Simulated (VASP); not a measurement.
# Gap of NiWO4, level by level, part 5 of 7

Wanted: bands and gap of NiWO4 from one functional after another. The start is a cell from a database of measured crystal structures.

VASP 6.6.1, plane waves and PAW; the level of theory is named at each step.

Still holding for the runs below: The magnetic state follows from one typed start and may not be the lowest. Experiment finds antiferromagnetic order in this phase (below 62 K, arxiv:1705.11137), so this ferromagnetic run describes another state. The valence top and the conduction bottom belong to opposite spins.

So far, least gap on mesh and path (eV): step 2 (bands, level LDA, k 3×3×3) 0.0978; step 4 (bands, level r2SCAN, k 3×3×3) 1.47; step 5 (bands, level TB-mBJ, k 3×3×3) 2.84; step 6 (bands, level LAK, k 3×3×3) 1.77; step 7 (bands, level SCAN, k 3×3×3) 1.65.

## 8. Starting orbitals for the hybrid

This step: PBEsol, spin-polarised from a ferromagnetic start; plane waves and PAW (Ni, W, O) (VASP 6.6.1).

A hybrid converges badly from random orbitals, so a cheap semilocal run writes a WAVECAR on the same mesh first.

Input file INCAR:

```
SYSTEM = NiWO4
PREC = Accurate
ENCUT = 520
EDIFF = 1E-05
NELM = 100
ISMEAR = 0
SIGMA = 0.02
LREAL = .FALSE.
ALGO = Normal
GGA = PS
NBANDS = 60
ISPIN = 2
MAGMOM = 1 1 0 0 0 0 0 0 0 0 0 0
LASPH = .TRUE.
LMAXMIX = 4
LORBIT = 11
LWAVE = .TRUE.
LCHARG = .FALSE.
KPAR = 2
NCORE = 4
```

Input file POSCAR:

```
NiWO4
1.0
    4.5992000000      0.0000000000      0.0000000000
    0.0000000000      5.6606000000      0.0000000000
   -0.0025691944      0.0000000000      4.9067993274
Ni W O
2 2 8
Direct
    0.5000000000      0.6616000000      0.2500000000
    0.5000000000      0.3384000000      0.7500000000
    0.0000000000      0.1786000000      0.2500000000
    0.0000000000      0.8214000000      0.7500000000
    0.2241000000      0.1105000000      0.9204000000
    0.7759000000      0.1105000000      0.5796000000
    0.7759000000      0.8895000000      0.0796000000
    0.2241000000      0.8895000000      0.4204000000
    0.2644000000      0.3772000000      0.3953000000
    0.7356000000      0.3772000000      0.1047000000
    0.7356000000      0.6228000000      0.6047000000
    0.2644000000      0.6228000000      0.8953000000
```

Input file KPOINTS:

```
Automatic mesh
0
Gamma
3 3 3
0 0 0
```

The projector-augmented-wave data sets are Ni, W and O (PBE family, release 64).

Launch:

```bash
mpirun -np 8 vasp_std
```

The log of the run:

```text
[... set-up lines as in an earlier step ...]
 entering main loop
       N       E                     dE             d eps       ncg     rms          rms(c)
DAV:   1     0.847640424131E+03    0.84764E+03   -0.37080E+04  2400   0.145E+03
DAV:   2     0.424636740129E+01   -0.84339E+03   -0.76328E+03  2516   0.416E+02
DAV:   3    -0.117340939896E+03   -0.12159E+03   -0.11509E+03  2704   0.165E+02
DAV:   4    -0.122252135823E+03   -0.49112E+01   -0.48397E+01  2904   0.354E+01
DAV:   5    -0.122355665175E+03   -0.10353E+00   -0.10321E+00  2872   0.545E+00    0.782E+01
DAV:   6    -0.104684003699E+03    0.17672E+02   -0.92997E+01  3460   0.757E+01    0.363E+01
DAV:   7    -0.102963967892E+03    0.17200E+01   -0.31745E+01  3072   0.123E+02    0.307E+01
DAV:   8    -0.102367172115E+03    0.59680E+00   -0.29174E+01  3416   0.432E+01    0.233E+01
DAV:   9    -0.101390445205E+03    0.97673E+00   -0.28239E+00  3444   0.202E+01    0.306E+00
DAV:  10    -0.101402608801E+03   -0.12164E-01   -0.30840E-01  2812   0.288E+00    0.115E+00
DAV:  11    -0.101402228006E+03    0.38079E-03   -0.29346E-02  3524   0.181E+00    0.927E-01
DAV:  12    -0.101401663928E+03    0.56408E-03   -0.42393E-03  3256   0.516E-01    0.377E-01
DAV:  13    -0.101401450185E+03    0.21374E-03   -0.20138E-03  3336   0.519E-01    0.150E-01
DAV:  14    -0.101401420860E+03    0.29325E-04   -0.28456E-04  3476   0.168E-01    0.934E-02
DAV:  15    -0.101401416787E+03    0.40734E-05   -0.53265E-05  2712   0.618E-02
   1 F= -.10140142E+03 E0= -.10140142E+03  d E =-.986536E-20  mag=     3.9996
 writing wavefunctions
```

It took 13 s on 8 MPI ranks of Intel Xeon 6975P-C (Granite Rapids), shared host; peak memory 1.4 GiB; 1.7 min of CPU time.

From OUTCAR (step 8):

```text
   k-points           NKPTS =     10   k-points in BZ     NKDIM =     10   number of bands    NBANDS=     60

   NELECT =      80.0000    total number of electrons

 E-fermi :   4.2635

 spin component 1
 k-point     1 :       0.0000    0.0000    0.0000
  band No.  band energies     occupation
    ...
     38       3.1486      1.00000
     39       3.1517      1.00000
     40       3.2046      1.00000
     41       3.2187      1.00000
     42       4.0755      1.00000
     43       6.4209      0.00000
     44       6.5496      0.00000
     45       6.8230      0.00000
     46       6.8329      0.00000
     47       7.5522      0.00000
    ...

 k-point     2 :       0.3333    0.0000    0.0000
  band No.  band energies     occupation
    ...
     38       3.1809      1.00000
     39       3.3760      1.00000
     40       3.3913      1.00000
     41       3.7899      1.00000
     42       3.8694      1.00000
     43       6.4432      0.00000
     44       6.5683      0.00000
     45       6.6057      0.00000
     46       6.8398      0.00000
     47       7.2534      0.00000
    ...

  Total       -3.0512986     -1.8683361     -4.0945732      0.0000000      0.0000000      2.9292576
  in kB      -38.2694510    -23.4327111    -51.3542230      0.0000000      0.0000000     36.7388102
  external PRESSURE =     -37.6854617 kB  Pullay stress =       0.0000000 kB

 POSITION                                       TOTAL-FORCE (eV/Angst)
 -----------------------------------------------------------------------------------
      2.29896      3.74505      1.22670         0.000000     -0.400122      0.000000
      2.29767      1.91555      3.68010         0.000000      0.400122      0.000000
     -0.00064      1.01098      1.22670         0.000000     -1.061915      0.000000
     -0.00193      4.64962      3.68010         0.000000      1.061915      0.000000
      1.02832      0.62550      4.51622        -0.513827     -0.001846      0.589787
      3.56703      0.62550      2.84398         0.513827     -0.001846     -0.589787
      3.56831      5.03510      0.39058         0.513827      0.001846     -0.589787
      1.02960      5.03510      2.06282        -0.513827      0.001846      0.589787
      1.21501      2.13518      1.93966         0.314289      0.431032      0.491985
      3.38290      2.13518      0.51374        -0.314289      0.431032     -0.491985
      3.38162      3.52542      2.96714        -0.314289     -0.431032     -0.491985
      1.21373      3.52542      4.39306         0.314289     -0.431032      0.491985
 -----------------------------------------------------------------------------------
    total drift:                                0.000000      0.000000     -0.000000

  FREE ENERGIE OF THE ION-ELECTRON SYSTEM (eV)
  ---------------------------------------------------
  free  energy   TOTEN  =      -101.4014167869 eV

  energy  without entropy=     -101.4014167869  energy(sigma->0) =     -101.40141679

 magnetization (x)
# of ion       s       p       d       tot
------------------------------------------
    1        0.002   0.004   1.519   1.525
    2        0.002   0.004   1.519   1.525
    3        0.005   0.010   0.078   0.092
    4        0.005   0.010   0.078   0.092
    5        0.007   0.063   0.000   0.070
    6        0.007   0.063   0.000   0.070
    7        0.007   0.063   0.000   0.070
    8        0.007   0.063   0.000   0.070
    9        0.011   0.087   0.000   0.098
   10        0.011   0.087   0.000   0.098
   11        0.011   0.087   0.000   0.098
   12        0.011   0.087   0.000   0.098
--------------------------------------------------
tot          0.085   0.628   3.193   3.906

[... 8 parts as in an earlier step ...]

[... 13 further parts left out ...]
```

The gap is read on the k-mesh alone, so it is an upper bound where the band edges lie off the mesh. At this level the cell is under a tension of 3.8 GPa, so at these settings it is away from equilibrium.

A gap read on the k-mesh alone can miss the band edges.

This step gave:

```yaml
electronic_steps: 15
bands: 60
free_energy_toten: -101.4014 eV
fermi_energy: 4.263 eV
pressure: -3.769 GPa
moment_of_the_cell_from_the_last_line_of_the_log: 4.000 μB
valence_top_at_k: 0, 0.3333, 0
least_direct_gap_on_the_k_mesh_within_one_spin: 0.6233 eV
gap_on_the_k_mesh: 0.4348 eV
```

Spin moment in the PAW sphere by atom:

| atom | spin moment in the PAW sphere (μB) |
| --- | --- |
| Ni1 | 1.52 |
| Ni2 | 1.52 |
| W3 | 0.09 |
| W4 | 0.09 |
| O5 | 0.07 |
| O6 | 0.07 |
| O7 | 0.07 |
| O8 | 0.07 |
| O9 | 0.10 |
| O10 | 0.10 |
| O11 | 0.10 |
| O12 | 0.10 |

Force by atom:

| atom | x (eV/Å) | y (eV/Å) | z (eV/Å) | size |
| --- | --- | --- | --- | --- |
| Ni1 | 0.00 | -0.40 | 0.00 | 0.40 |
| Ni2 | 0.00 | 0.40 | 0.00 | 0.40 |
| W3 | 0.00 | -1.06 | 0.00 | 1.06 |
| W4 | 0.00 | 1.06 | 0.00 | 1.06 |
| O5 | -0.51 | 0.00 | 0.59 | 0.78 |
| O6 | 0.51 | 0.00 | -0.59 | 0.78 |
| O7 | 0.51 | 0.00 | -0.59 | 0.78 |
| O8 | -0.51 | 0.00 | 0.59 | 0.78 |
| O9 | 0.31 | 0.43 | 0.49 | 0.73 |
| O10 | -0.31 | 0.43 | -0.49 | 0.73 |
| O11 | -0.31 | -0.43 | -0.49 | 0.73 |
| O12 | 0.31 | -0.43 | 0.49 | 0.73 |

## 9. Bands with HSE06, k 3×3×3

This step: HSE06, spin-polarised from a ferromagnetic start; plane waves and PAW (Ni, W, O) (VASP 6.6.1).

HSE06 mixes in a quarter of exact exchange at short range, at far higher cost; in semiconductors this cures much of the gap error, while metals seldom gain.

Input file INCAR:

```
SYSTEM = NiWO4
PREC = Accurate
ENCUT = 520
EDIFF = 1E-06
NELM = 100
ISMEAR = 0
SIGMA = 0.02
LREAL = .FALSE.
ALGO = Normal
LHFCALC = .TRUE.
AEXX = 0.25
GGA = PE
HFSCREEN = 0.2
LASPH = .TRUE.
NBANDS = 60
ISPIN = 2
MAGMOM = 1 1 0 0 0 0 0 0 0 0 0 0
LMAXMIX = 4
PRECFOCK = Fast
LORBIT = 11
LWAVE = .FALSE.
LCHARG = .FALSE.
KPAR = 2
```

POSCAR is that of step 8.

KPOINTS is that of step 8.

Input file KPOINTS_OPT:

```
Line mode
6
Line-mode
Reciprocal
  0.00000000   0.00000000   0.00000000 GAMMA
  0.00000000   0.00000000   0.50000000 Y

  0.00000000   0.00000000   0.50000000 Y
 -0.49975475   0.00000000   0.50027917 H

 -0.49975475   0.00000000   0.50027917 H
 -0.50000000   0.00000000   0.50000000 C

 -0.50000000   0.00000000   0.50000000 C
 -0.50000000   0.50000000   0.50000000 E

 -0.50000000   0.50000000   0.50000000 E
 -0.50024525   0.50000000   0.49972083 M1

 -0.50024525   0.50000000   0.49972083 M1
 -0.50000000   0.50000000   0.00000000 A

 -0.50000000   0.50000000   0.00000000 A
 -0.50000000   0.00000000   0.00000000 X

 -0.50000000   0.00000000   0.00000000 X
 -0.50024525   0.00000000   0.49972083 H1

 -0.49975475   0.50000000   0.50027917 M
  0.00000000   0.50000000   0.50000000 D

  0.00000000   0.50000000   0.50000000 D
  0.00000000   0.50000000   0.00000000 Z

  0.00000000   0.00000000   0.50000000 Y
  0.00000000   0.50000000   0.50000000 D
```

The WAVECAR or CHGCAR of an earlier step is read.

Launch:

```bash
mpirun -np 8 vasp_std
```

The log of the run:

```text
[banner, memory and clock lines left out]
running    8 mpi-ranks, on    1 nodes
[...]
|                                                                             |
|           W    W    AA    RRRRR   N    N  II  N    N   GGGG   !!!           |
|           W    W   A  A   R    R  NN   N  II  NN   N  G    G  !!!           |
|           W    W  A    A  R    R  N N  N  II  N N  N  G       !!!           |
|           W WW W  AAAAAA  RRRRR   N  N N  II  N  N N  G  GGG   !            |
|           WW  WW  A    A  R   R   N   NN  II  N   NN  G    G                |
|           W    W  A    A  R    R  N    N  II  N    N   GGGG   !!!           |
|                                                                             |
|     For optimal performance we recommend to set                             |
|       NCORE = 2 up to number-of-cores-per-socket                            |
|     NCORE specifies how many cores store one orbital (NPAR=cpu/NCORE).      |
|     This setting can greatly improve the performance of VASP for DFT.       |
[...]
DAV:  11    -0.122080779044E+03   -0.31254E-05   -0.11128E-05  3116   0.196E-02    0.788E-02
DAV:  12    -0.122080779666E+03   -0.62245E-06   -0.73889E-07  1732   0.127E-02
   1 F= -.12208078E+03 E0= -.12208078E+03  d E =-.122233E-23  mag=     4.0000
 Start KPOINTS_OPT (optional k-point list driver)
k-point batch [1-10\66]
       N       E                     dE             ncg
DAV:   1     0.690703976708E+04   -0.51083E+04     2400
DAV:   2    -0.161904920136E+04   -0.85261E+04     2520
DAV:   3    -0.297001862113E+04   -0.13510E+04     2648
DAV:   4    -0.304453559919E+04   -0.74517E+02     2800
[...]
DAV:   8    -0.304627225270E+04   -0.65366E-04     3052
DAV:   9    -0.304627225484E+04   -0.21358E-05     1980
DAV:  10    -0.304627225495E+04   -0.11328E-06     1784
[...]
k-point batch [61-66\66]
       N       E                     dE             ncg
DAV:   1     0.974127813890E+04   -0.66034E+04     1440
DAV:   2     0.462568481467E+04   -0.51156E+04     1520
DAV:   3     0.381248346302E+04   -0.81320E+03     1592
DAV:   4     0.376722766997E+04   -0.45256E+02     1708
[...]
DAV:   8     0.376613306028E+04   -0.36435E-04     1888
DAV:   9     0.376613305900E+04   -0.12744E-05     1184
DAV:  10     0.376613305894E+04   -0.60385E-07     1072
```

Run time: 57 min. Hardware: 8 MPI ranks; peak memory 3.5 GiB.

OUTCAR, selected parts (step 9):

```text
 POSITION                                       TOTAL-FORCE (eV/Angst)
 -----------------------------------------------------------------------------------
      2.29896      3.74505      1.22670         0.000000     -0.238406      0.000000
      2.29767      1.91555      3.68010         0.000000      0.238406      0.000000
     -0.00064      1.01098      1.22670         0.000000     -0.125032      0.000000
     -0.00193      4.64962      3.68010         0.000000      0.125032      0.000000
      1.02832      0.62550      4.51622        -1.140713     -0.286743      1.100540
      3.56703      0.62550      2.84398         1.140713     -0.286743     -1.100540
      3.56831      5.03510      0.39058         1.140713      0.286743     -1.100540
      1.02960      5.03510      2.06282        -1.140713      0.286743      1.100540
      1.21501      2.13518      1.93966        -0.747292     -0.475873     -0.080260
      3.38290      2.13518      0.51374         0.747292     -0.475873      0.080260
      3.38162      3.52542      2.96714         0.747292      0.475873      0.080260
      1.21373      3.52542      4.39306        -0.747292      0.475873     -0.080260
 -----------------------------------------------------------------------------------
    total drift:                               -0.000000      0.000000      0.000000

  FREE ENERGIE OF THE ION-ELECTRON SYSTEM (eV)
  ---------------------------------------------------
  free  energy   TOTEN  =      -122.0807796660 eV

  energy  without entropy=     -122.0807796660  energy(sigma->0) =     -122.08077967

 magnetization (x)
# of ion       s       p       d       tot
------------------------------------------
    1        0.001   0.001   1.725   1.727
    2        0.001   0.001   1.725   1.727
    3        0.004   0.005   0.065   0.074
    4        0.004   0.005   0.065   0.074
    5        0.006   0.030   0.000   0.036
    6        0.006   0.030   0.000   0.036
    7        0.006   0.030   0.000   0.036
    8        0.006   0.030   0.000   0.036
    9        0.009   0.043   0.000   0.052
   10        0.009   0.043   0.000   0.052
   11        0.009   0.043   0.000   0.052
   12        0.009   0.043   0.000   0.052
--------------------------------------------------
tot          0.071   0.304   3.580   3.955

[... 1 part as in an earlier step ...]

[... 2 further parts left out ...]
[key lines of the parts left out:]
E-fermi :   2.7776
```

Spin up. The electronic bands at the labelled points (eV, zero at the valence-band top; v1 is the highest filled band, c1 the lowest empty one):

| point | v4 | v3 | v2 | v1 | c1 | c2 | c3 | c4 |
| --- | --- | --- | --- | --- | --- | --- | --- | --- |
| Γ | -1.22 | -0.80 | -0.65 | -0.24 | 4.07 | 4.26 | 4.40 | 4.52 |
| 0.40 of the way | -1.13 | -0.69 | -0.64 | -0.16 | 4.13 | 4.22 | 4.37 | 4.44 |
| Y | -0.82 | -0.82 | -0.23 | -0.23 | 4.08 | 4.08 | 4.41 | 4.41 |
| 0.40 of the way | -1.00 | -0.77 | -0.45 | -0.13 | 3.97 | 4.25 | 4.30 | 4.59 |
| H | -0.50 | -0.50 | -0.48 | -0.48 | 4.23 | 4.23 | 4.44 | 4.44 |
| 0.41 of the way | -0.50 | -0.50 | -0.48 | -0.48 | 4.23 | 4.23 | 4.44 | 4.44 |
| C | -0.50 | -0.50 | -0.48 | -0.48 | 4.23 | 4.23 | 4.44 | 4.44 |
| 0.40 of the way | -0.74 | -0.74 | -0.45 | -0.45 | 4.20 | 4.20 | 4.51 | 4.51 |
| E | -1.17 | -1.17 | -0.57 | -0.57 | 4.15 | 4.15 | 4.65 | 4.65 |
| 0.41 of the way | -1.17 | -1.17 | -0.57 | -0.57 | 4.15 | 4.15 | 4.65 | 4.65 |
| M1 | -1.17 | -1.17 | -0.57 | -0.57 | 4.15 | 4.15 | 4.65 | 4.65 |
| 0.40 of the way | -1.29 | -0.78 | -0.56 | -0.55 | 3.91 | 4.42 | 4.59 | 4.72 |
| A | -0.97 | -0.96 | -0.91 | -0.53 | 4.07 | 4.17 | 4.47 | 4.82 |
| 0.40 of the way | -0.95 | -0.81 | -0.79 | -0.53 | 4.09 | 4.15 | 4.41 | 4.78 |
| X | -0.98 | -0.59 | -0.51 | -0.18 | 4.12 | 4.12 | 4.30 | 4.65 |
| 0.40 of the way | -0.88 | -0.67 | -0.49 | -0.20 | 4.01 | 4.30 | 4.39 | 4.51 |
| H1 | -0.50 | -0.50 | -0.48 | -0.48 | 4.23 | 4.23 | 4.44 | 4.44 |
| jump to M | -1.17 | -1.17 | -0.57 | -0.57 | 4.15 | 4.15 | 4.65 | 4.65 |
| 0.60 of the way | -0.99 | -0.72 | -0.31 | -0.21 | 3.98 | 4.11 | 4.51 | 4.63 |
| D | -0.62 | -0.62 | -0.47 | -0.47 | 4.05 | 4.05 | 4.56 | 4.56 |
| 0.40 of the way | -0.95 | -0.69 | -0.47 | -0.28 | 3.86 | 4.39 | 4.45 | 4.58 |
| Z | -0.88 | -0.79 | -0.73 | 0.00 | 3.63 | 4.43 | 4.62 | 4.71 |
| jump to Y | -0.82 | -0.82 | -0.23 | -0.23 | 4.08 | 4.08 | 4.41 | 4.41 |
| 0.40 of the way | -0.96 | -0.96 | -0.21 | -0.21 | 4.07 | 4.07 | 4.49 | 4.49 |
| D | -0.62 | -0.62 | -0.47 | -0.47 | 4.05 | 4.05 | 4.56 | 4.56 |

Of the projections kept (Ni, W, O), the largest for each band there; the rest of the weight can lie on other orbitals:

| point | v4 | v3 | v2 | v1 | c1 | c2 | c3 | c4 |
| --- | --- | --- | --- | --- | --- | --- | --- | --- |
| Γ | O 0.62 | O 0.92 | O 0.92 | O 0.59 | W 0.76 | W 0.74 | W 0.70 | W 0.70 |
| Y | O 0.74 | O 0.74 | O 0.63 | O 0.63 | W 0.67 | W 0.67 | W 0.72 | W 0.72 |
| H | O 0.61 | O 0.61 | O 0.71 | O 0.71 | W 0.71 | W 0.72 | W 0.71 | W 0.71 |
| C | O 0.61 | O 0.61 | O 0.71 | O 0.71 | W 0.72 | W 0.72 | W 0.71 | W 0.71 |
| E | O 0.53 | O 0.53 | O 0.72 | O 0.72 | W 0.79 | W 0.79 | W 0.65 | W 0.65 |
| M1 | O 0.53 | O 0.53 | O 0.72 | O 0.72 | W 0.79 | W 0.79 | W 0.65 | W 0.65 |

The gap is 3.17 eV, between states of opposite spin. Against LDA that is +3.07 eV; this run took 34 times the core time, on fewer points of the path.

(Part 5 of 7 ends here.)

[Lines on the potential files, build, host, timing and source positions are cut from VASP's logs without a mark.]

[Logs are printed without paths, hosts, clocks, repeated set-up lines and the standing remarks that a program may print on its own settings, such as how far it seeks lower states.]

[Hosts, paths, dates, database ids (printed as entryN), source tags and the programs' standing remarks are cut or masked in the printed files.]

[A measured line is paired with the nearest computed mode of its activity, which favours agreement.]

[In band tables of VASP the shares of atoms and orbitals are scaled to a sum of 1 inside the atoms' spheres.]
